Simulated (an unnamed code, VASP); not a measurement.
## Li2Se (Fm-3m): VASP beside the unnamed code

Wanted: the spread between two codes on one cell, functional and k mesh. The cell is taken from a series of runs on this material, whose earlier steps may have relaxed, scaled, displaced or heated it; both programs get it as it stands.

Method: plane waves, with VASP 6.6.1 beside it; PBE0, in the unnamed code.

**1. The starting structure**

The structure is cubic, space group Fm-3m (No. 225). Conventional cell: a = 5.946 Å, b = 5.946 Å, c = 5.946 Å, α = 90.00°, β = 90.00°, γ = 90.00°. Nearest to Li lie 4 Se at 2.57 Å. Nearest to Se lie 8 Li at 2.57 Å. Farther neighbours and most contacts between anions are not listed.

As a file:

```cif
data_structure
_symmetry_space_group_name_H-M 'Fm-3m'
_symmetry_Int_Tables_number 225
_cell_length_a 5.9462
_cell_length_b 5.9462
_cell_length_c 5.9462
_cell_angle_alpha 90.000
_cell_angle_beta 90.000
_cell_angle_gamma 90.000
_cell_volume 210.24
loop_
_atom_site_label
_atom_site_type_symbol
_atom_site_symmetry_multiplicity
_atom_site_Wyckoff_symbol
_atom_site_fract_x
_atom_site_fract_y
_atom_site_fract_z
_atom_site_occupancy
Li1 Li 8 c 0.25000 0.25000 0.75000 1
Se1 Se 4 a 0.00000 0.00000 0.00000 1
```

**2. The unnamed code: single point, PBE0**

The unnamed code runs on its default PAW (the set named soft_2) files.

With cell and atoms fixed, the geometry can't cause a difference; cores, projectors, grids and the points listed under the comparison can.

Input file input.yaml:

```yaml
crystal:
  lattice:
    - [0.0, 2.97307937, 2.97307937]
    - [2.97307937, 0.0, 2.97307937]
    - [2.97307937, 2.97307937, 0.0]
  atoms:
    - { symbol: Li, position: [0.75, 0.75, 0.75] }
    - { symbol: Li, position: [0.25, 0.25, 0.25] }
    - { symbol: Se, position: [0.0, 0.0, 0.0] }
basis:
  ecutwfc: 420.0
  ecutrho_ratio: 4
  xc_grid: 2
  fft_grid_basis: typed
  precision: f64
kpoints:
  mp_grid: { grid: [2, 2, 2] }
  band_path: { path: [VBM, CBM], npoints: 1 }
hamiltonian:
  xc: pbe0
  pseudopotentials: { kind: paw }
scf:
  max_iter: 100
  occupations: { method: fermi_dirac, width: 0.01 }
output:
  forces: true
checkpoint:
  write: "../host.hyb.run"
  compress: false
  write_wavefunctions: true
  write_every: 100000
```

The run is started by

```
dft run input.yaml --threads 4 --pin off --max-ram 9420MiB --backend cpu --events-out ev --progress --plain --runs-dir out
```

Numbers of over 12 decimals in the logs are rounded to 6 here.

Log:

```text
Engine: dft, aarch64-unknown-linux-gnu
Pseudopotentials: kind: paw
Pseudopotential: Li, paw, valence charge 3, recommended cutoff 420 eV (normal), Li.paw
Pseudopotential: Se, paw, valence charge 16, recommended cutoff 420 eV (normal), Se.paw
Functional definition: PBE0
  parameter a = 0.25
  parameter kappa = 0.804
  parameter beta = 0.066725
  exchange = (1 - a)*pbe_x(kappa = kappa, mu = beta*pi^2/3) + a*exact_x
  correlation = pbe_c(beta = beta)
Crystal: 3 atoms, lattice volume = 52.559 Å³
Basis set: ecut = 420 eV, 965 PW (Γ), exchange–correlation on 60×60×60 points (8 copies of the dense FFT grid, shifted against one another)
Bands: 15, of which v1, the nominal top of the filled ones, is band 11 counted from 1 (10 counted from 0)
Symmetry: 48 space group operations
Space group: Fm-3m (ITA 225), of the structure as read, at distance tolerance 3.7e-5 Å
k-points: 3 of 8
Non-local potential: Li, projectors of the file, l = 0: 3, l = 1: 2, l = 2: 1
Non-local potential: Se, projectors of the file, l = 0: 2, l = 1: 2, l = 2: 3, l = 3: 1
PAW form: soft (Blöchl's): semilocal exchange-correlation on the pseudo side does not see the compensation charge
PAW frozen core: Se, regenerated for the run's functional, and the local potential with it (the file was generated under x = pbe(κ = 0.804, μ = 0.219515), c = pbe(β = 0.066725))
PAW one-centre angular grid: Li, 110 points (default); XC on 64 Gauss nodes
PAW one-centre angular grid: Se, 590 points (default); XC on 64 Gauss nodes
Initial density: superposition of atomic densities (neutral atoms: chi_scale 0, normalization atom), corrected by the library's trained network
Initial wavefunctions: pseudopotential atomic-orbital guess
Functional: x = pbe(κ = 0.804, μ = 0.219515), c = pbe(β = 0.066725), warm-up for x = 0.75 pbe(κ = 0.804, μ = 0.219515) + 0.25 exact, c = pbe(β = 0.066725)
SCF iter   1: F=—  HF=-5881.611838 eV  |F-HF|=—  |Δ(HF+E_count)|=         —  Δρ=7.47e-3  dr2=5.90e-2  ethr=1.77e-3  ⟨swp⟩=8.0  Hψ=186  notcnv=0
preconditioner: auto → none  [insulator: Δε(μ)=2.957 eV  Ē_g=10.414 eV  σ=0.010 eV  W_gap=1.00  n_scr=14 (ndim 8)  ℏωp=14.5 eV  f_vac=0.047  D(μ)=0.00/eV (n_scr^D=0)]
iter 2 solved again at ethr=8.46e-6 eV; its pass at ethr=2.68e-4 eV (dr2=1.86e-3 eV) is discarded
SCF iter   2: F=—  HF=-5881.595679 eV  |F-HF|=—  |Δ(HF+E_count)|=   1.62e-2  Δρ=1.91e-3  dr2=1.87e-3  ethr=8.46e-6  ⟨swp⟩=3.3  Hψ=208  notcnv=0  defer=1
SCF iter   3: F=-5881.596399 eV  HF=-5881.596124 eV  |F-HF|=2.75e-4  |Δ(HF+E_count)|=   4.46e-4  Δρ=8.32e-4  dr2=4.05e-4  ethr=8.46e-6  ⟨swp⟩=3.0  Hψ=110  notcnv=0
SCF 1 stopped early in 3 iterations: F = -5881.596399 eV  dr2 = 4.05e-4
  greatest PAW one-centre occupation: 1.000 electrons in one spin orbital (limit 2), on the Se atom at site 2 (counted from 0), in its partial waves of l = 2
Initial density: handed on by an earlier stage of this run
Initial wavefunctions: those handed on with the density
Functional: x = 0.75 pbe(κ = 0.804, μ = 0.219515) + 0.25 exact, c = pbe(β = 0.066725)
Frozen-core exchange: fock
SCF iter   1: F=—  HF=-5883.503252 eV  |F-HF|=—  |Δ(HF+E_count)|=         —  Δρ=2.83e-3  dr2=3.10e-3  ethr=1.84e-5  ⟨swp⟩=4.7  Hψ=181  notcnv=0
preconditioner: auto → none  [insulator: Δε(μ)=4.537 eV  Ē_g=12.529 eV  σ=0.010 eV  W_gap=1.00  n_scr=14 (ndim 8)  ℏωp=14.5 eV  f_vac=0.059  D(μ)=0.00/eV (n_scr^D=0)]
SCF iter   2: F=—  HF=-5883.499591 eV  |F-HF|=—  |Δ(HF+E_count)|=   3.66e-3  Δρ=1.58e-3  dr2=7.62e-4  ethr=1.28e-5  ⟨swp⟩=3.0  Hψ=119  notcnv=0
SCF iter   3: F=—  HF=-5883.499514 eV  |F-HF|=—  |Δ(HF+E_count)|=   7.71e-5  Δρ=4.53e-4  dr2=2.84e-4  ethr=2.18e-6  ⟨swp⟩=2.3  Hψ=86  notcnv=0
SCF iter   4: F=—  HF=-5883.502854 eV  |F-HF|=—  |Δ(HF+E_count)|=   3.34e-3  Δρ=2.59e-4  dr2=1.78e-5  ethr=2.16e-7  ⟨swp⟩=4.0  Hψ=154  notcnv=0
SCF iter   5: F=—  HF=-5883.502840 eV  |F-HF|=—  |Δ(HF+E_count)|=   1.37e-5  Δρ=1.56e-5  dr2=3.71e-6  ethr=7.27e-8  ⟨swp⟩=3.0  Hψ=105  notcnv=0
SCF iter   6: F=-5883.502875 eV  HF=-5883.502877 eV  |F-HF|=2.62e-6  |Δ(HF+E_count)|=   3.72e-5  Δρ=3.14e-5  dr2=3.08e-7  ethr=5.21e-10  ⟨swp⟩=4.3  Hψ=158  notcnv=0
SCF 2 stopped early in 6 iterations: F = -5883.502875 eV  dr2 = 3.08e-7
hybrid outer 1: dexx = +3.805e-3 eV, tail = 4.49e-5 eV
Frozen-core exchange: fock
SCF iter   1: F=—  HF=-5883.503015 eV  |F-HF|=—  |Δ(HF+E_count)|=         —  Δρ=2.75e-5  dr2=1.32e-7  ethr=1.02e-6  ⟨swp⟩=2.0  Hψ=90  notcnv=0
preconditioner: auto → none  [insulator: Δε(μ)=4.550 eV  Ē_g=12.528 eV  σ=0.010 eV  W_gap=1.00  n_scr=14 (ndim 8)  ℏωp=14.5 eV  f_vac=0.069  D(μ)=0.00/eV (n_scr^D=0)]
SCF iter   2: F=—  HF=-5883.503015 eV  |F-HF|=—  |Δ(HF+E_count)|=   4.98e-7  Δρ=1.33e-5  dr2=3.77e-8  ethr=5.26e-10  ⟨swp⟩=4.0  Hψ=140  notcnv=0
SCF iter   3: F=-5883.503015 eV  HF=-5883.503015 eV  |F-HF|=2.02e-9  |Δ(HF+E_count)|=   2.32e-8  Δρ=1.57e-6  dr2=1.32e-8  ethr=1.17e-10  ⟨swp⟩=3.0  Hψ=108  notcnv=0
SCF 3 converged in 3 iterations: F = -5883.503015 eV  dr2 = 1.32e-8
  Residual-converged pass: ⟨swp⟩=2.3  Hψ=70  notcnv=0  max |occ|·‖R‖ = 6.0e-6 eV (tolerance 6.7e-6 eV)  dr2=1.32e-8  dr2_onsite=4.17e-9  max |Δocc| = 0.0e0
hybrid outer 2: dexx = +1.459e-7 eV, tail = 4.40e-8 eV, Δε = 1.21e-3 eV (about 9.69e-5 eV left of the loop's levels)
NSCF: frozen V_eff on 16 k-points
NSCF: frozen V_eff on 16 k-points
[...]
hybrid SCF converged: 2 outer / 9 inner (+3 warm-up), last move |dexx| = 1.46e-7 eV, tail = 4.40e-8 eV
Stability not checked: this state was not tested for a lower state beside it, because the functional holds exact exchange (a hybrid, or Hartree-Fock), whose exchange loop this test does not read (fock_operator; see scf.lower_state_search)
Free energy (F): -5883.503015 eV
Frozen-core exchange: fock
Harris-Foulkes:  -5883.503015 eV  (|F-HF|=2.02e-9)
Internal energy: -5883.503015 eV  (E = F + TS)
E sigma→0 (E₀):  -5883.503015 eV
Fermi energy:    5.036127 eV
--- Per-component energies (eV) ---
  E_band       = -652.430697
  E_kinetic    = 166.450614
  E_local      = -2998.681501  (includes V_loc(G=0)·N_el)
  E_nonlocal   = -663.716810
  E_hartree    = 1425.762863
  E_xc         = -98.583325
  E_vxc        = -99.598544  (∫ρ·V_xc dr)
  E_exx        = -100.668165  (= α·E_x^exact, valence–valence)
  E_paw        = -1881.670199  (= ΣΔE_a)
  E_vpaw       = 292.925868  (= ΣTr[D̂ρ^β])
  E_aug_tail   = -0.000332  (compensation charges beyond the density's cutoff)
  E_ewald      = -1731.300586
  E_core_change = -1.095578  (= ΣΔE_core)
  E_smearing   = -0.000000  (= −TS)
  E_closure    = 0.000004  (closes the sum)
  Σ components = -5883.503015   (vs F -5883.503015, Δ=0.00e0)
--- Forces (eV/Å), atoms counted from 1 ---
  atom   1  Li     0.00000000    -0.00000000     0.00000000
  atom   2  Li    -0.00000000     0.00000000    -0.00000000
  atom   3  Se     0.00000000     0.00000000     0.00000000
  max |Σ_I F_I| component: 1.39e-17 eV/Å
--- Band table (eV) ---
  k-point 0: bands = [... 7 lower, -9.6766, 2.7610, 2.7610, 2.7610, 8.0502, 10.1519]
  k-point 1: bands = [... 7 lower, -9.2244, -0.4690, 2.1754, 2.1754, 9.7881, 10.4704]
  k-point 2: bands = [... 7 lower, -9.0876, 0.2144, 1.1591, 1.1591, 7.3113, 10.7452]
  guard bands above this table: 2 of the run's 15 bands. The solve was not asked for them (output.publish_guard_bands: true or output.eigenvalues: true publishes all)
```

Elapsed: 18 s, on 4 threads of Arm Neoverse V1, shared host; peak memory 0.45 GiB.

Reading the cycles: dr2 is the Hartree energy of the density residual (eV), the measure of convergence; HF is the Harris–Foulkes estimate of the energy, which meets the free energy F at convergence.

**3. VASP: single point, PBE0**

The same cell, functional, mesh and smearing now go to VASP, with its own data sets.

Lines of VASP's logs that name or quote its potential files are left out.

The run reads the wave functions of an earlier VASP run, which isn't shown here.

Input file INCAR:

```
SYSTEM = Li2Se
PREC = Accurate
ENCUT = 650
EDIFF = 1E-06
NELM = 100
ISMEAR = -1
SIGMA = 0.01
LREAL = .FALSE.
ALGO = Normal
LHFCALC = .TRUE.
AEXX = 0.25
GGA = PE
LASPH = .TRUE.
NBANDS = 12
PRECFOCK = Fast
LORBIT = 11
LWAVE = .FALSE.
LCHARG = .FALSE.
NCORE = 4
ISIF = 2
```

Input file POSCAR:

```
Li2Se
1.0
    0.0000000000      2.9730793700      2.9730793700
    2.9730793700      0.0000000000      2.9730793700
    2.9730793700      2.9730793700      0.0000000000
Li Se
2 1
Direct
    0.7500000000      0.7500000000      0.7500000000
    0.2500000000      0.2500000000      0.2500000000
    0.0000000000      0.0000000000      0.0000000000
```

Input file KPOINTS:

```
Automatic mesh
0
Gamma
2 2 2
0 0 0
```

Potentials, in the order of the species: Li_sv and Se (PBE family, release 64).

The run is started by

```
mpirun -np 4 vasp_std
```

Log:

```text
[banner, memory and clock lines left out]
running    4 mpi-ranks, on    1 nodes
 distrk:  each k-point on    4 cores,    1 groups
 distr:  one band on    4 cores,    1 groups

 POSCAR found type information on POSCAR LiSe
 POSCAR found :  2 types and       3 ions
 LDA part: xc-table for (Slater+PW92), standard interpolation
 found WAVECAR, reading the header
 POSCAR, INCAR and KPOINTS ok, starting setup
 FFT: planning ... GRIDC
 FFT: planning ... GRID_SOFT
 FFT: planning ... GRID
 reading WAVECAR
 the WAVECAR file was read successfully
 initial charge from wavefunction
 entering main loop
       N       E                     dE             d eps       ncg     rms          rms(c)
DAV:   1    -0.129962299701E+02   -0.12996E+02   -0.27973E-01    72   0.503E+00    0.184E+00
DAV:   2    -0.129982846655E+02   -0.20547E-02   -0.77648E-03   108   0.792E-01    0.121E+00
DAV:   3    -0.129978971679E+02    0.38750E-03   -0.31878E-04    88   0.175E-01    0.693E-01
DAV:   4    -0.129977318921E+02    0.16528E-03   -0.46466E-05    96   0.562E-02    0.389E-01
DAV:   5    -0.129976748706E+02    0.57022E-04   -0.24299E-05   104   0.396E-02    0.219E-01
DAV:   6    -0.129976565161E+02    0.18354E-04   -0.59041E-06   104   0.209E-02    0.123E-01
DAV:   7    -0.129976508840E+02    0.56321E-05   -0.18704E-06    72   0.121E-02    0.683E-02
DAV:   8    -0.129976493176E+02    0.15664E-05   -0.59799E-07    48   0.755E-03    0.378E-02
DAV:   9    -0.129976490041E+02    0.31360E-06   -0.36076E-07    48   0.570E-03
   1 F= -.12997649E+02 E0= -.12997649E+02  d E =-.616901E-16
```

Hardware: 4 MPI ranks of Intel Xeon Platinum 8488C (Sapphire Rapids), shared host.

From OUTCAR (step 3):

```text
ion  position               nearest neighbor table
   1  0.750  0.750  0.750-   3 2.57   3 2.57   3 2.57   3 2.57
   2  0.250  0.250  0.250-   3 2.57   3 2.57   3 2.57   3 2.57
   3  0.000  0.000  0.000-   1 2.57   1 2.57   2 2.57   2 2.57   2 2.57   2 2.57   1 2.57   1 2.57

  LATTYP: Found a face centered cubic cell.
 ALAT       =     5.9461587400

 Subroutine GETGRP returns: Found 48 space group operations
 (whereof 48 operations were pure point group operations)

The static configuration has the point symmetry O_h .

 Found      3 irreducible k-points:

   k-points           NKPTS =      3   k-points in BZ     NKDIM =      8   number of bands    NBANDS=     12

   dimension x,y,z NGX =    36 NGY =   36 NGZ =   36
   dimension x,y,z NGXF=    72 NGYF=   72 NGZF=   72

   ENCUT  =  650.0 eV  47.77 Ry    6.91 a.u.   8.74  8.74  8.74*2*pi/ulx,y,z

   NELECT =      12.0000    total number of electrons

 k-points in reciprocal lattice and weights: Automatic mesh
   0.00000000  0.00000000  0.00000000       0.125
   0.50000000  0.00000000  0.00000000       0.500
   0.50000000  0.50000000  0.00000000       0.375

  exchange ACFDT corr.  =         0.00000000  see jH, gK, PRB 81, 115126

 average (electrostatic) potential at core
       1 -56.6717       2 -56.6717       3 -50.6107

 E-fermi :   0.5537

 k-point     1 :       0.0000    0.0000    0.0000
  band No.  band energies     occupation
    ...
      2     -47.7113      2.00000
      3     -12.2062      2.00000
      4       0.1919      2.00000
      5       0.1919      2.00000
      6       0.1919      2.00000
      7       5.5914      0.00000
      8       7.6977      0.00000
      9       7.6977      0.00000
     10       7.6977      0.00000
     11      12.8648      0.00000
    ...

 k-point     2 :       0.5000    0.0000    0.0000
  band No.  band energies     occupation
    ...
      2     -47.7245      2.00000
      3     -11.7505      2.00000
      4      -3.0168      2.00000
      5      -0.3911      2.00000
      6      -0.3911      2.00000
      7       7.3360      0.00000
      8       8.0123      0.00000
      9       8.0123      0.00000
     10      10.2012      0.00000
     11      13.9947      0.00000
    ...

 k-point     3 :       0.5000    0.5000    0.0000
  band No.  band energies     occupation
    ...
      2     -47.7196      2.00000
      3     -11.6120      2.00000
      4      -2.3376      2.00000
      5      -1.3997      2.00000
      6      -1.3997      2.00000
      7       4.8607      0.00000
      8       8.2991      0.00000
      9      12.8551      0.00000
     10      12.8551      0.00000
     11      14.1863      0.00000
    ...

  Total        0.8661961      0.8661961      0.8661961     -0.0000000     -0.0000000      0.0000000
  in kB       26.4044595     26.4044595     26.4044595     -0.0000000     -0.0000000      0.0000000
  external PRESSURE =      26.4044595 kB  Pullay stress =       0.0000000 kB

  energy-cutoff  :      650.00
  volume of cell :       52.56
      direct lattice vectors                 reciprocal lattice vectors
     0.000000000  2.973079370  2.973079370    -0.168175799  0.168175799  0.168175799
     2.973079370  0.000000000  2.973079370     0.168175799 -0.168175799  0.168175799
     2.973079370  2.973079370  0.000000000     0.168175799  0.168175799 -0.168175799

 POSITION                                       TOTAL-FORCE (eV/Angst)
 -----------------------------------------------------------------------------------
      4.45962      4.45962      4.45962        -0.000000     -0.000000     -0.000000
      1.48654      1.48654      1.48654         0.000000      0.000000      0.000000
      0.00000      0.00000      0.00000         0.000000     -0.000000     -0.000000
 -----------------------------------------------------------------------------------
    total drift:                               -0.000003     -0.000003     -0.000003

  FREE ENERGIE OF THE ION-ELECTRON SYSTEM (eV)
  ---------------------------------------------------
  free  energy   TOTEN  =       -12.9976490041 eV

  energy  without entropy=      -12.9976490041  energy(sigma->0) =      -12.99764900

 total charge
# of ion       s       p       d       tot
------------------------------------------
    1        2.013   0.061   0.000   2.074
    2        2.013   0.061   0.000   2.074
    3        1.408   2.637   0.000   4.046
--------------------------------------------------
tot          5.434   2.758   0.000   8.193
```

The run ends at a pressure of 2.64 GPa.

**4. Differences**

Known differences besides the potentials themselves: exact exchange at q = 0 is treated differently, which shows on coarse meshes; VASP keeps PBE cores, the unnamed code makes them for the functional; the data sets hold 22 valence electrons in the unnamed code (on its default PAW (the set named soft_2) files) and 12 in VASP; the cutoff is 420 eV in the unnamed code and 650 eV in VASP; VASP takes a coarser grid for exact exchange (PRECFOCK = Fast). Total energies have different zeros and are not compared.

Both answers:

| quantity | unnamed code | VASP | difference |
| --- | --- | --- | --- |
| gap on the k mesh (eV) | 4.550 | 4.669 | -0.119 |

A gap on the mesh is an upper bound, since the band edges may lie between its points.

**5. Results**

```json
{
 "difference in gap on the k mesh (single point, PBE0)": "-0.12 eV"
}
```

The difference in gap on the k mesh is -0.12 eV (single point, PBE0), beyond the 0.08 eV picked in this series as the mark of a large difference. The data sets hold unlike numbers of valence electrons (22 in the unnamed code and 12 in VASP), so part of the differences may come from the potentials. What causes the difference of the single point, PBE0 pair stays open here. How closely two codes agree says nothing of how well the functional describes the real material.

[Lines on the potential files, build, host, timing and source positions are cut from VASP's logs without a mark.]

[Logs are printed without paths, hosts, clocks, repeated set-up lines and the standing remarks that a program may print on its own settings, such as how far it seeks lower states.]

[Hosts, paths, dates, database ids (printed as entryN), source tags and the programs' standing remarks are cut or masked in the printed files.]

[VASP runs that did not converge can be left out without a line of their own.]
